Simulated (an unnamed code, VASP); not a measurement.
# Ca3SbN: VASP beside the unnamed code, part 2 of 3

Wanted: the spread between two codes on one cell, functional and k mesh. The cell is taken from a series of runs on this material, whose earlier steps may have relaxed, scaled, displaced or heated it; both programs get it as it stands.

VASP 6.6.1 and the unnamed code.

So far: Set-up; VASP: zone-centre phonons, PBEsol.

**2. VASP: zone-centre phonons, PBEsol (continued)**

Level of this step: PBEsol; plane waves and PAW (Ca_sv, Sb, N) (VASP).

OUTCAR, selected parts (step 2):

```text
ion  position               nearest neighbor table
   1  0.000  0.500  0.500-   4 2.86   4 2.86
   2  0.500  0.000  0.500-   4 2.86   4 2.86
   3  0.500  0.500  0.000-   4 2.86   4 2.86
   4  0.500  0.500  0.500-   1 2.86   2 2.86   3 2.86   3 2.86   2 2.86   1 2.86
   5  0.000  0.000  0.000-

  LATTYP: Found a simple cubic cell.
 ALAT       =     5.7293944114

 Subroutine GETGRP returns: Found 48 space group operations
 (whereof 48 operations were pure point group operations)

The static configuration has the point symmetry O_h .

 Found     20 irreducible k-points:

   k-points           NKPTS =     20   k-points in BZ     NKDIM =     20   number of bands    NBANDS=     26

   dimension x,y,z NGX =    48 NGY =   48 NGZ =   48
   dimension x,y,z NGXF=    96 NGYF=   96 NGZF=   96

   ENCUT  =  600.0 eV  44.10 Ry    6.64 a.u.  11.44 11.44 11.44*2*pi/ulx,y,z

   NELECT =      40.0000    total number of electrons

 k-points in reciprocal lattice and weights: Automatic mesh
   0.00000000  0.00000000  0.00000000       0.005
   0.16666667  0.00000000  0.00000000       0.028
   0.33333333  0.00000000  0.00000000       0.028
   0.50000000  0.00000000  0.00000000       0.014
   0.16666667  0.16666667  0.00000000       0.056
   0.33333333  0.16666667  0.00000000       0.111
   0.50000000  0.16666667  0.00000000       0.056
   0.33333333  0.33333333  0.00000000       0.056
   0.50000000  0.33333333  0.00000000       0.056
[...]
0.50000000  0.50000000  0.33333333       0.028
   0.50000000  0.50000000  0.50000000       0.005

 average (electrostatic) potential at core
       1 -49.0251       2 -49.0251       3 -49.0251       4 -90.0084       5 -66.3105

  Total       -0.8021985     -0.8021985     -0.8021985      0.0000000      0.0000000     -0.0000000
  in kB       -6.8338627     -6.8338627     -6.8338627      0.0000000      0.0000000     -0.0000000
  external PRESSURE =      -6.8338627 kB  Pullay stress =       0.0000000 kB

  energy-cutoff  :      600.00
  volume of cell :      188.07
      direct lattice vectors                 reciprocal lattice vectors
     5.729394411  0.000000000  0.000000000     0.174538516  0.000000000  0.000000000
     0.000000000  5.729394411  0.000000000     0.000000000  0.174538516  0.000000000
     0.000000000  0.000000000  5.729394411     0.000000000  0.000000000  0.174538516

 POSITION                                       TOTAL-FORCE (eV/Angst)
 -----------------------------------------------------------------------------------
      0.00000      2.86470      2.86470         0.000000      0.000000      0.000000
      2.86470      0.00000      2.86470         0.000000      0.000000      0.000000
      2.86470      2.86470      0.00000         0.000000      0.000000      0.000000
      2.86470      2.86470      2.86470         0.000000      0.000000      0.000000
      0.00000      0.00000      0.00000         0.000000      0.000000      0.000000
 -----------------------------------------------------------------------------------
    total drift:                                0.000000      0.000000     -0.000000

 Eigenvectors and eigenvalues of the dynamical matrix
 ----------------------------------------------------

   1 f  =    8.983525 THz    56.445154 2PiTHz  299.658150 cm-1    37.152859 meV
             X         Y         Z           dx          dy          dz
      0.000000  2.864697  2.864697    -0.047716    0.050545    0.000000
      2.864697  0.000000  2.864697     0.002707   -0.891061   -0.000000
      2.864697  2.864697  0.000000     0.002707    0.050545    0.000000
      2.864697  2.864697  2.864697     0.023792    0.444305    0.000000
      0.000000  0.000000  0.000000     0.001348    0.025178   -0.000000

   2 f  =    8.983525 THz    56.445154 2PiTHz  299.658150 cm-1    37.152859 meV
             X         Y         Z           dx          dy          dz
      0.000000  2.864697  2.864697     0.000000    0.000000    0.050617
      2.864697  0.000000  2.864697    -0.000000   -0.000000    0.050617
      2.864697  2.864697  0.000000    -0.000000    0.000000   -0.892338
      2.864697  2.864697  2.864697    -0.000000   -0.000000    0.444941
      0.000000  0.000000  0.000000    -0.000000    0.000000    0.025215

   3 f  =    8.983525 THz    56.445154 2PiTHz  299.658150 cm-1    37.152859 meV
             X         Y         Z           dx          dy          dz
      0.000000  2.864697  2.864697    -0.891061   -0.002707    0.000000
      2.864697  0.000000  2.864697     0.050545    0.047716    0.000000
      2.864697  2.864697  0.000000     0.050545   -0.002707   -0.000000
      2.864697  2.864697  2.864697     0.444305   -0.023792    0.000000
      0.000000  0.000000  0.000000     0.025178   -0.001348    0.000000

   4 f  =    2.477252 THz    15.565036 2PiTHz   82.632249 cm-1    10.245089 meV
             X         Y         Z           dx          dy          dz
      0.000000  2.864697  2.864697     0.009722    0.005671   -0.451859
      2.864697  0.000000  2.864697    -0.020683   -0.002665   -0.451859
      2.864697  2.864697  0.000000    -0.020683    0.005671    0.212395
      2.864697  2.864697  2.864697     0.025461   -0.006980    0.556235
      0.000000  0.000000  0.000000    -0.022185    0.006082   -0.484655

   5 f  =    2.477252 THz    15.565036 2PiTHz   82.632249 cm-1    10.245089 meV
             X         Y         Z           dx          dy          dz
      0.000000  2.864697  2.864697    -0.088035    0.411761   -0.003406
      2.864697  0.000000  2.864697     0.187290   -0.193547   -0.003406
      2.864697  2.864697  0.000000     0.187290    0.411761    0.001601
      2.864697  2.864697  2.864697    -0.230552   -0.506875    0.004192
      0.000000  0.000000  0.000000     0.200884    0.441647   -0.003653

   6 f  =    2.477252 THz    15.565036 2PiTHz   82.632249 cm-1    10.245089 meV
             X         Y         Z           dx          dy          dz
      0.000000  2.864697  2.864697     0.193309    0.187235    0.021175
      2.864697  0.000000  2.864697    -0.411256   -0.088009    0.021175
      2.864697  2.864697  0.000000    -0.411256    0.187235   -0.009953
      2.864697  2.864697  2.864697     0.506252   -0.230485   -0.026066
      0.000000  0.000000  0.000000    -0.441105    0.200825    0.022711

   7 f/i=    0.007261 THz     0.045623 2PiTHz    0.242208 cm-1     0.030030 meV
             X         Y         Z           dx          dy          dz
      0.000000  2.864697  2.864697    -0.245941    0.309042   -0.011118
      2.864697  0.000000  2.864697    -0.244941    0.310304   -0.011118
      2.864697  2.864697  0.000000    -0.244941    0.309042   -0.011164
      2.864697  2.864697  2.864697    -0.429360    0.541723   -0.019489
      0.000000  0.000000  0.000000    -0.143821    0.181459   -0.006528

   8 f/i=    0.007261 THz     0.045623 2PiTHz    0.242208 cm-1     0.030030 meV
             X         Y         Z           dx          dy          dz
      0.000000  2.864697  2.864697     0.305059    0.237846   -0.082159
      2.864697  0.000000  2.864697     0.303819    0.238817   -0.082159
      2.864697  2.864697  0.000000     0.303819    0.237846   -0.082494
      2.864697  2.864697  2.864697     0.532567    0.416922   -0.144017
      0.000000  0.000000  0.000000     0.178392    0.139655   -0.048241

   9 f/i=    0.007261 THz     0.045623 2PiTHz    0.242208 cm-1     0.030030 meV
             X         Y         Z           dx          dy          dz
      0.000000  2.864697  2.864697     0.057894    0.059575    0.385685
      2.864697  0.000000  2.864697     0.057659    0.059818    0.385685
      2.864697  2.864697  0.000000     0.057659    0.059575    0.387260
      2.864697  2.864697  2.864697     0.101070    0.104429    0.676071
      0.000000  0.000000  0.000000     0.033855    0.034980    0.226461

  10 f/i=    2.289339 THz    14.384343 2PiTHz   76.364139 cm-1     9.467942 meV
             X         Y         Z           dx          dy          dz
      0.000000  2.864697  2.864697     0.000000    0.160738    0.055132
      2.864697  0.000000  2.864697    -0.686385   -0.000000   -0.055132
      2.864697  2.864697  0.000000     0.686385   -0.160738    0.000000
      2.864697  2.864697  2.864697     0.000000   -0.000000   -0.000000
      0.000000  0.000000  0.000000    -0.000000   -0.000000    0.000000

  11 f/i=    2.289339 THz    14.384343 2PiTHz   76.364139 cm-1     9.467942 meV
             X         Y         Z           dx          dy          dz
      0.000000  2.864697  2.864697    -0.000000   -0.613638   -0.308330
      2.864697  0.000000  2.864697    -0.168468    0.000000    0.308330
      2.864697  2.864697  0.000000     0.168468    0.613638   -0.000000
      2.864697  2.864697  2.864697    -0.000000    0.000000   -0.000000
      0.000000  0.000000  0.000000     0.000000   -0.000000    0.000000

  12 f/i=    2.289339 THz    14.384343 2PiTHz   76.364139 cm-1     9.467942 meV
             X         Y         Z           dx          dy          dz
      0.000000  2.864697  2.864697     0.000000   -0.312429    0.633950
      2.864697  0.000000  2.864697    -0.022245   -0.000000   -0.633950
      2.864697  2.864697  0.000000     0.022245    0.312429   -0.000000
      2.864697  2.864697  2.864697     0.000000   -0.000000   -0.000000
      0.000000  0.000000  0.000000     0.000000    0.000000   -0.000000

  13 f/i=    5.781311 THz    36.325050 2PiTHz  192.843784 cm-1    23.909571 meV
             X         Y         Z           dx          dy          dz
      0.000000  2.864697  2.864697    -0.009171   -0.029713    0.359400
      2.864697  0.000000  2.864697     0.084403    0.003229    0.359400
      2.864697  2.864697  0.000000     0.084403   -0.029713   -0.039053
      2.864697  2.864697  2.864697    -0.026713    0.009404   -0.113748
      0.000000  0.000000  0.000000    -0.192061    0.067613   -0.817821

  14 f/i=    5.781311 THz    36.325050 2PiTHz  192.843784 cm-1    23.909571 meV
             X         Y         Z           dx          dy          dz
      0.000000  2.864697  2.864697    -0.036804   -0.120198   -0.089480
      2.864697  0.000000  2.864697     0.338705    0.013061   -0.089480
      2.864697  2.864697  0.000000     0.338705   -0.120198    0.009723
      2.864697  2.864697  2.864697    -0.107198    0.038042    0.028320
      0.000000  0.000000  0.000000    -0.770728    0.273512    0.203614

  15 f/i=    5.781311 THz    36.325050 2PiTHz  192.843784 cm-1    23.909571 meV
             X         Y         Z           dx          dy          dz
      0.000000  2.864697  2.864697    -0.013454    0.349063   -0.000219
      2.864697  0.000000  2.864697     0.123816   -0.037930   -0.000219
      2.864697  2.864697  0.000000     0.123816    0.349063    0.000024
      2.864697  2.864697  2.864697    -0.039187   -0.110476    0.000069
      0.000000  0.000000  0.000000    -0.281745   -0.794298    0.000498

 ELASTIC MODULI CONTR FROM IONIC RELAXATION (kBar)
 Direction    XX          YY          ZZ          XY          YZ          ZX
 --------------------------------------------------------------------------------
 XX           0.0000      0.0000      0.0000      0.0000      0.0000      0.0000
 YY           0.0000      0.0000      0.0000      0.0000      0.0000      0.0000
 ZZ           0.0000      0.0000      0.0000      0.0000      0.0000      0.0000
 XY           0.0000      0.0000      0.0000      0.0000      0.0000      0.0000
 YZ           0.0000      0.0000      0.0000      0.0000      0.0000      0.0000
 ZX           0.0000      0.0000      0.0000      0.0000      0.0000      0.0000
 --------------------------------------------------------------------------------
```

[end of part 2 of 3]

[Lines on the potential files, build, host, timing and source positions are cut from VASP's logs without a mark.]

[Logs are printed without paths, hosts, clocks, repeated set-up lines and the standing remarks that a program may print on its own settings, such as how far it seeks lower states.]

[Hosts, paths, dates, database ids (printed as entryN), source tags and the programs' standing remarks are cut or masked in the printed files.]

[VASP runs that did not converge can be left out without a line of their own.]
